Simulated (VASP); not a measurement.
## FeCuNi under changes of volume

One of the cells (11.120 Å³/atom); the others are scaled copies at fixed shape and fractional positions:

```
Cu Ni Fe
1.0
     2.48930    0.00000    0.00000
    -1.24465    2.15579    0.00000
     0.00000    0.00000    6.21652
Cu Ni Fe
1 1 1
Direct
  0.33333 0.66667 0.99986
  0.66667 0.33333 0.65777
  0.00000 0.00000 0.34238
```

The cell comes from a database or a generator and needn't be the stable form of this composition.

- Program: VASP 6.6.1
- Functional: PBE
- Potentials or basis: VASP PAW PBE potentials, release 64 (Cu, Ni, Fe)
- Cutoff: 520 eV
- k mesh: 12 × 12 × 5
- Occupations: fermi-dirac, width 0.05 eV
- Spin: collinear spin, ferromagnetic start
- Starting moments: [0.6, 1.0, 3.0] μB

```tsv
volume (Å³/atom)	energy over the lowest point (meV/atom)	pressure (GPa)	moment (μB per cell)	largest force (eV/Å)
10.248	?	?	?	?
10.466	65.88	20.4	2.87	0.661
10.684	41.26	15.6	2.96	0.591
11.120	10.14	7.2	3.08	0.465
11.338	2.72	3.7	3.12	0.406
11.556	0.00	0.4	3.16	0.350
```

Q: What does the run at 10.248 Å³/atom give?

A: Energy over the lowest point 97.28 meV/atom; pressure 25.7 GPa; moment 2.78 μB per cell; largest force 0.738 eV/Å.

Worked out: A Birch-Murnaghan fit of order 3 (a polynomial in V^(-2/3)) to the other rows has its minimum at 11.58 Å³/atom, just outside them, with B0 = V·E''(V) = 169 GPa and B' = 3.6 at fixed shape and positions, which overstates the stiffness. It gives 97.34 meV/atom at 10.248 Å³/atom, against the run's 97.28, and -dE/dV = 25.8 GPa, against 25.7. A parabola through the other rows of the moment, of slope 0.458 μB per Å³/atom there, extrapolates to 2.78 μB, against the run's 2.78.

Energies are extrapolated to zero smearing.

Time and hardware: 5 timed runs behind this (PBE equation of state; inputs of 3 atoms) needed 2 to 2.1 min of wall time each (median 2 min), on one MPI rank of Intel Xeon Platinum 8488C (Sapphire Rapids). Launch command: `mpirun -np 1 vasp_std > vasp.out`. The hosts were shared with other jobs.
